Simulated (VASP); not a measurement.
# YIn (P4/mmm) in VASP: further runs

YIn is run at these levels: PBEsol; tasks: single point.

All numbers are computed with VASP 6.6.1; they aren't measurements. Logs are shortened: lines on timing, memory, paths and dates and some standing lists are left out, and cuts for length are marked.

## 1. The cell of the first run

The structure is tetragonal, space group P4/mmm (No. 123). The conventional cell has a = 3.746 Å, b = 3.746 Å, c = 4.015 Å, α = 90.00°, β = 90.00°, γ = 90.00°. Within 4.4 Å of Y (site symmetry 4/mmm) lie 8 In at 3.32 Å and 6 Y at 3.75 to 4.02 Å. In (site symmetry 4/mmm) has 8 Y at 3.32 Å and 6 In at 3.75 to 4.02 Å within 4.4 Å.

## 2. Single point, PBEsol (28.17 Å³/atom)

Input file INCAR:

```
ALGO = Fast ; EDIFF = 1E-6
ENCUT = 520 ; GGA = PS
ISIF = 2 ; ISMEAR = 0
LASPH = True ; LCHARG = True
LELF = True ; LREAL = False
LVHAR = True ; LWAVE = False
NBANDS = 19 ; NELM = 100
PREC = Accurate ; SIGMA = 0.15
```

Input file KPOINTS:

```
k-points
0
Gamma
  14 14 14
```

Input file POSCAR:

```
YIn
1.0
    3.7457663664      0.0000000000      0.0000000000
    0.0000000000      3.7457663664      0.0000000000
    0.0000000000      0.0000000000      4.0154615448
Y In
1 1
Direct
    0.5000000000      0.5000000000      0.5000000000
    0.0000000000      0.0000000000      0.0000000000
```

Potentials or basis: VASP PAW PBE potentials, release 64 (Y_sv, In_d).

Started as:

```bash
> cat potpaw_PBE.64/Y_sv/POTCAR potpaw_PBE.64/In_d/POTCAR > POTCAR
> mpirun -np 1 vasp_std > vasp.out
```

OUTCAR:

```text
EDIFF = 1E-6
   ENCUT = 520
   GGA = PS
   ISIF = 2
   ISMEAR = 0
   LASPH = True
   LREAL = False
   NELM = 100
   PREC = Accurate

 ion  position               nearest neighbor table
   1  0.500  0.500  0.500-   2 3.32   2 3.32   2 3.32   2 3.32   2 3.32   2 3.32   2 3.32   2 3.32

   2  0.000  0.000  0.000-   1 3.32   1 3.32   1 3.32   1 3.32   1 3.32   1 3.32   1 3.32   1 3.32

  LATTYP: Found a simple tetragonal cell.
 ALAT       =     3.7457663664
 C/A-ratio  =     1.0720000000

  Lattice vectors:

 A1 = (   3.7457663664,   0.0000000000,   0.0000000000)
 A2 = (   0.0000000000,   3.7457663664,   0.0000000000)
 A3 = (   0.0000000000,   0.0000000000,   4.0154615448)

Analysis of symmetry for initial positions (statically):
=====================================================================
 Subroutine PRICEL returns:
 Original cell was already a primitive cell.

 Routine SETGRP: Setting up the symmetry group for a
 simple tetragonal supercell.

 Subroutine GETGRP returns: Found 16 space group operations
 (whereof 16 operations were pure point group operations)
 out of a pool of 16 trial point group operations.

The static configuration has the point symmetry D_4h.

Analysis of symmetry for dynamics (positions and initial velocities):
=====================================================================
 Subroutine PRICEL returns:
 Original cell was already a primitive cell.

 Routine SETGRP: Setting up the symmetry group for a
 simple tetragonal supercell.

 Subroutine GETGRP returns: Found 16 space group operations
 (whereof 16 operations were pure point group operations)
 out of a pool of 16 trial point group operations.

The dynamic configuration has the point symmetry D_4h.

 Subroutine INISYM returns: Found 16 space group operations
 (whereof 16 operations are pure point group operations),
 and found     1 'primitive' translations

----------------------------------------------------------------------------------------

                                     Primitive cell

  volume of cell :      56.3400

  direct lattice vectors                    reciprocal lattice vectors
     3.745766366  0.000000000  0.000000000     0.266968065  0.000000000  0.000000000
     0.000000000  3.745766366  0.000000000     0.000000000  0.266968065  0.000000000
[... 77 lines left out ...]
   ISTART =      0    job   : 0-new  1-cont  2-samecut
   ICHARG =      2    charge: 1-file 2-atom 10-const
   ISPIN  =      1    spin polarized calculation?
   LNONCOLLINEAR =      F non collinear calculations
   LSORBIT =      F    spin-orbit coupling
   LASPH  =      T    aspherical Exc in radial PAW
   ENCUT  =  520.0 eV  38.22 Ry    6.18 a.u.   6.96  6.96  7.47*2*pi/ulx,y,z
   NELM   =    100;   NELMIN=  2; NELMDL= -5     # of ELM steps
   EDIFF  = 0.1E-05   stopping-criterion for ELM
   LREAL  =      F    real-space projection
   EDIFFG = 0.1E-04   stopping-criterion for IOM
   NSW    =      0    number of steps for IOM
   IBRION =     -1    ionic relax: 0-MD 1-quasi-New 2-CG
   NFREE  =      0    steps in history (QN), initial steepest desc. (CG)
   ISIF   =      2    stress and relaxation
   ISYM   =      2    0-nonsym 1-usesym 2-fastsym
   POTIM  = 0.5000    time-step for ionic-motion
   TEBEG  =    0.0;   TEEND  =   0.0 temperature during run
   PSTRESS=    0.0 pullay stress
   NELECT =      24.0000    total number of electrons
   NUPDOWN=      -1.0000    fix difference up-down
   EMIN   =  10.00;   EMAX   =-10.00  energy-range for DOS
   EFERMI =   0.00;   METHOD = LEGACY
   ISMEAR =     0;   SIGMA  =   0.15  broadening in eV -4-tet -1-fermi 0-gaus
   EFERMI_NEDOS =   21; number of points for ismear=-14 and -15
   IALGO  =     68    algorithm
   IMIX   =      4    mixing-type and parameters
     AMIX     =   0.40;   BMIX     =  1.00
     AMIX_MAG =   1.60;   BMIX_MAG =  1.00
  volume/ion in A,a.u.               =      28.17       190.10
  Fermi-wavevector in a.u.,A,eV,Ry     =   1.231798  2.327761 20.644491  1.517327
  Thomas-Fermi vector in A             =   2.366594
   LORBIT       =      0    0 simple, 1 ext, 2 COOP (PROOUT), +10 PAW based schemes
   GGA     = PS    functional components
   LHFCALC =     F    Hartree Fock is set to
   AEXX    =    0.0000 exact exchange contribution
   IVDW    =     0    specifies the selected vdW correction
   LEPSILON=     F    determine dielectric tensor
   LRPA    =     F    only Hartree local field effects (RPA)
 non-spin polarized calculation
 RMM-DIIS sequential band-by-band and
 Gauss-broadening in eV      SIGMA  =   0.15
  energy-cutoff  :      520.00
  volume of cell :       56.34
 maximum number of plane-waves:      1540
 NGX is ok and might be reduce to    28
   NGX = 13   NGY = 13   NGZ = 15

 number of electron      24.0000006 magnetization

 Free energy of the ion-electron system (eV)
  ---------------------------------------------------
  ext. energy  EPLUGINS =         0.00000000
  ---------------------------------------------------
  free energy    TOTEN  =       -10.82565663 eV

  energy without entropy =      -10.81117837  energy(sigma->0) =      -10.81841750

 E-fermi :   5.3608     XC(G=0): -10.1238

 val. band max:        5.3547000027   @ k =   0.2857   0.0000   0.0000
 cond. band min:       5.3623136738   @ k =   0.4286   0.0714   0.4286
 fundamental gap:      0.0076136710
 Fermi energy:         5.3608461420

 k-point     1 :       0.0000    0.0000    0.0000
  band No.  band energies     occupation
      1     -37.7012      2.00000
      2     -17.6769      2.00000
      3     -17.6034      2.00000
      4     -17.6034      2.00000
      5      -8.9283      2.00000
      6      -8.8955      2.00000
[... 505 lines left out ...]
      6      -8.8705      2.00000
[... 11 lines left out ...]
     18      11.7861      0.00000
     19      12.3546      0.00000

 [... further k-points ...]
[... 5 lines left out ...]
  --------------------------------------------------------------------------------------
  -------------------------------------------------------------------------------------
  Total       -1.8003508     -1.8003508     -1.8977477      0.0000000      0.0000000      0.0000000
  in kB      -51.1977497    -51.1977497    -53.9674887      0.0000000      0.0000000      0.0000000
  external PRESSURE =     -52.1209960 kB  Pullay stress =       0.0000000 kB

 VOLUME and BASIS-vectors are now :
 -----------------------------------------------------------------------------
  energy-cutoff  :      520.00
  volume of cell :       56.34
      direct lattice vectors                 reciprocal lattice vectors
     3.745766366  0.000000000  0.000000000     0.266968065  0.000000000  0.000000000
     0.000000000  3.745766366  0.000000000     0.000000000  0.266968065  0.000000000
     0.000000000  0.000000000  4.015461545     0.000000000  0.000000000  0.249037374

 POSITION                                       TOTAL-FORCE (eV/Angst)
 -----------------------------------------------------------------------------------
      1.87288      1.87288      2.00773         0.000000      0.000000      0.000000
      0.00000      0.00000      0.00000         0.000000      0.000000      0.000000
 -----------------------------------------------------------------------------------
    total drift:                               -0.000000      0.000000      0.000000

  FREE ENERGIE OF THE ION-ELECTRON SYSTEM (eV)
  ---------------------------------------------------
  free  energy   TOTEN  =       -10.8256566264 eV

  energy  without entropy=      -10.8111783724  energy(sigma->0) =      -10.81841750
```

stdout:

```text
POSCAR found type information on POSCAR Y In
 POSCAR found :  2 types and       2 ions
 scaLAPACK will be used
 -----------------------------------------------------------------------------
|                                                                             |
|                                                                             |
|     You enforced a specific xc type in the INCAR file but a different       |
|     I HOPE YOU KNOW WHAT YOU ARE DOING!                                     |
|                                                                             |
 -----------------------------------------------------------------------------

 LDA part: xc-table for (Slater+PW92), standard interpolation
 POSCAR, INCAR and KPOINTS ok, starting setup
 FFT: planning ... GRIDC
 FFT: planning ... GRID_SOFT
 FFT: planning ... GRID
 WAVECAR not read
 entering main loop
WARNING in EDDRMM: call to ZHEGV failed, returncode =   6  3     18
WARNING in EDDRMM: call to ZHEGV failed, returncode =   8  4     10
WARNING in EDDRMM: call to ZHEGV failed, returncode =   8  4     14
WARNING in EDDRMM: call to ZHEGV failed, returncode =   6  3     16
WARNING in EDDRMM: call to ZHEGV failed, returncode =   6  3     15
WARNING in EDDRMM: call to ZHEGV failed, returncode =   6  3     13
WARNING in EDDRMM: call to ZHEGV failed, returncode =   6  3     15
```

Wall time 5.4 min (1 thread of Intel Xeon Platinum 8488C (Sapphire Rapids), shared host); peak memory 0.45 GiB.

What came out:

```yaml
Free_energy: -10.8257 eV
Pressure: -5.2 GPa
Band_gap_on_the_k_mesh: zero (bands 12 and 13 overlap by 2.59 eV)
```

Stress tensor (GPa, compression positive):
```
-5.12  0.00  0.00
 0.00 -5.12  0.00
 0.00  0.00 -5.40
```

Levels at points of the mesh, in eV from the Fermi level:
```tsv
k point	band 8	band 9	band 10	band 11	band 12	band 13	band 14	band 15	band 16	band 17
(0.00, 0.00, 0.00)	-14.20	-14.19	-7.79	-0.32	-0.24	2.01	3.15	3.15	3.23	3.23
(0.50, 0.00, 0.00)	-14.19	-14.15	-5.47	-3.89	0.10	0.22	0.96	3.24	4.60	5.96
(0.50, 0.50, 0.00)	-14.18	-14.08	-4.81	-1.29	-1.29	-0.20	1.71	1.71	3.97	4.57
(0.00, 0.00, 0.50)	-14.19	-14.18	-5.91	-4.03	0.05	0.90	0.90	3.52	3.58	6.59
(0.50, 0.00, 0.50)	-14.22	-14.10	-5.20	-1.64	-1.34	-0.52	2.11	2.33	4.03	4.47
(0.50, 0.50, 0.50)	-14.10	-14.08	-2.64	-2.29	-2.29	-2.28	3.41	3.52	3.52	4.16
```

Caveat: the cell stands under tension; the PAW data sets were made with another functional, which shifts forces and pressure a little; spin-orbit coupling is left out, which moves the levels of the heavy elements.

## 3. Single point, PBEsol (28.17 Å³/atom)

Input file INCAR:

```
SYSTEM = YIn
ALGO = Fast ; EDIFF = 1E-6
ENCUT = 520 ; GGA = PS
ISIF = 2 ; ISMEAR = 0
LASPH = .TRUE. ; LCHARG = .FALSE.
LREAL = .FALSE. ; LWAVE = .FALSE.
NBANDS = 19 ; NELM = 80
PREC = Accurate ; SIGMA = 0.15
```

Input file KPOINTS:

```
k-points
0
G
  14 14 14
  0 0 0
```

Input file POSCAR:

```
YIn
1.0
    3.9235220869      0.0000000000      0.0000000000
    0.0000000000      3.9235220869      0.0000000000
    0.0000000000      0.0000000000      3.6598614026
Y In
1 1
Direct
    0.5000000000      0.5000000000      0.5000000000
    0.0000000000      0.0000000000      0.0000000000
```

Potentials or basis: VASP PAW PBE potentials, release 64 (Y_sv, In_d).

Started as:

```bash
> cat potpaw_PBE.64/Y_sv/POTCAR potpaw_PBE.64/In_d/POTCAR > POTCAR
> mpirun -np 1 vasp_std > vasp.out
```

Run time: 7.1 min. Hardware: 1 thread of Intel Xeon Platinum 8488C (Sapphire Rapids), shared host; peak memory 0.45 GiB.

It converged, with:

- Free energy: -10.8205 eV
- Pressure: -5.0 GPa
- Band gap on the k mesh: zero (bands 12 and 13 overlap by 2.60 eV)

Stress tensor (GPa, compression positive):
```
-5.37  0.00  0.00
 0.00 -5.37  0.00
 0.00  0.00 -4.16
```

Levels at points of the mesh, in eV from the Fermi level:
```csv
k point,band 9,band 10,band 11,band 12,band 13,band 14,band 15,band 16
"(0.00, 0.00, 0.00)",-14.19,-7.79,-0.29,-0.28,2.39,2.39,3.00,3.40
"(0.50, 0.00, 0.00)",-14.17,-5.78,-3.99,0.08,0.32,1.23,3.43,3.91
"(0.50, 0.50, 0.00)",-14.11,-5.35,-1.57,-1.57,-0.65,2.41,2.41,4.10
"(0.00, 0.00, 0.50)",-14.14,-5.30,-3.84,0.31,0.40,0.40,3.12,4.92
"(0.50, 0.00, 0.50)",-14.09,-4.93,-1.51,-1.19,-0.30,1.74,1.99,4.13
"(0.50, 0.50, 0.50)",-14.08,-2.64,-2.31,-2.28,-2.28,3.44,3.44,3.57
```

Caveat: the cell stands under tension; the PAW data sets were made with another functional, which shifts forces and pressure a little; spin-orbit coupling is left out, which moves the levels of the heavy elements.

## 4. Single point, PBEsol (28.17 Å³/atom)

Input file INCAR:

```
PREC     = Accurate       # precision mode
ENCUT    = 520            # plane-wave cutoff, eV
EDIFF    = 1E-6           # SCF threshold, eV
ISMEAR   = 0              # smearing method
SIGMA    = 0.15           # smearing width, eV
LREAL    = False          # projectors in reciprocal space
LASPH    = True           # aspherical terms in the spheres
NELM     = 80             # most SCF steps
ALGO     = Fast           # electronic algorithm
ISIF     = 2              # what is computed and relaxed
LWAVE    = False          # write WAVECAR
LCHARG   = False          # write CHGCAR
GGA      = PS             # functional
NBANDS   = 19             # bands
```

Input file KPOINTS:

```
Automatic mesh
0
Gamma
  14 14 14
```

Input file POSCAR:

```
YIn
1.0
    3.4140638959      0.0000000000      0.0000000000
    0.0000000000      3.4140638959      0.0000000000
    0.0000000000      0.0000000000      4.8336316637
Y In
1 1
Direct
    0.5000000000      0.5000000000      0.5000000000
    0.0000000000      0.0000000000      0.0000000000
```

Started as:

```bash
> cat potpaw_PBE.64/Y_sv/POTCAR potpaw_PBE.64/In_d/POTCAR > POTCAR
> mpirun -np 1 vasp_std > vasp.out
```

It took 8.1 min on 1 thread of Intel Xeon Platinum 8488C (Sapphire Rapids), shared host; peak memory 0.47 GiB.

Results (log left out):

| Property | Result |
| --- | --- |
| Free energy | -10.7525 eV |
| Pressure | -5.6 GPa |
| Band gap on the k mesh | zero (bands 12 and 13 overlap by 2.33 eV) |

Stress tensor (GPa, compression positive):
```
-4.03  0.00  0.00
 0.00 -4.03  0.00
 0.00  0.00 -8.61
```

Levels at points of the mesh, in eV from the Fermi level:
```csv
k point,band 8,band 9,band 10,band 11,band 12,band 13,band 14,band 15,band 16,band 17
"(0.00, 0.00, 0.00)",-13.99,-13.97,-7.73,-1.13,-0.25,-0.25,3.42,3.42,4.69,5.30
"(0.50, 0.00, 0.00)",-13.98,-13.92,-4.77,-3.49,-1.25,0.18,2.27,3.72,4.12,5.44
"(0.50, 0.50, 0.00)",-13.94,-13.85,-3.48,-0.54,-0.54,0.86,0.95,0.95,2.24,3.47
"(0.00, 0.00, 0.50)",-13.99,-13.97,-6.68,-4.23,-0.22,1.37,2.33,2.33,4.67,7.94
"(0.50, 0.00, 0.50)",-13.99,-13.91,-5.08,-2.06,-0.84,-0.69,2.48,2.63,3.56,3.78
"(0.50, 0.50, 0.50)",-13.92,-13.85,-2.07,-1.81,-1.81,-1.80,2.98,3.73,4.15,4.15
```

Caveat: the cell stands under tension; the PAW data sets were made with another functional, which shifts forces and pressure a little; spin-orbit coupling is left out, which moves the levels of the heavy elements.

(Part 1 of 2 ends here.)
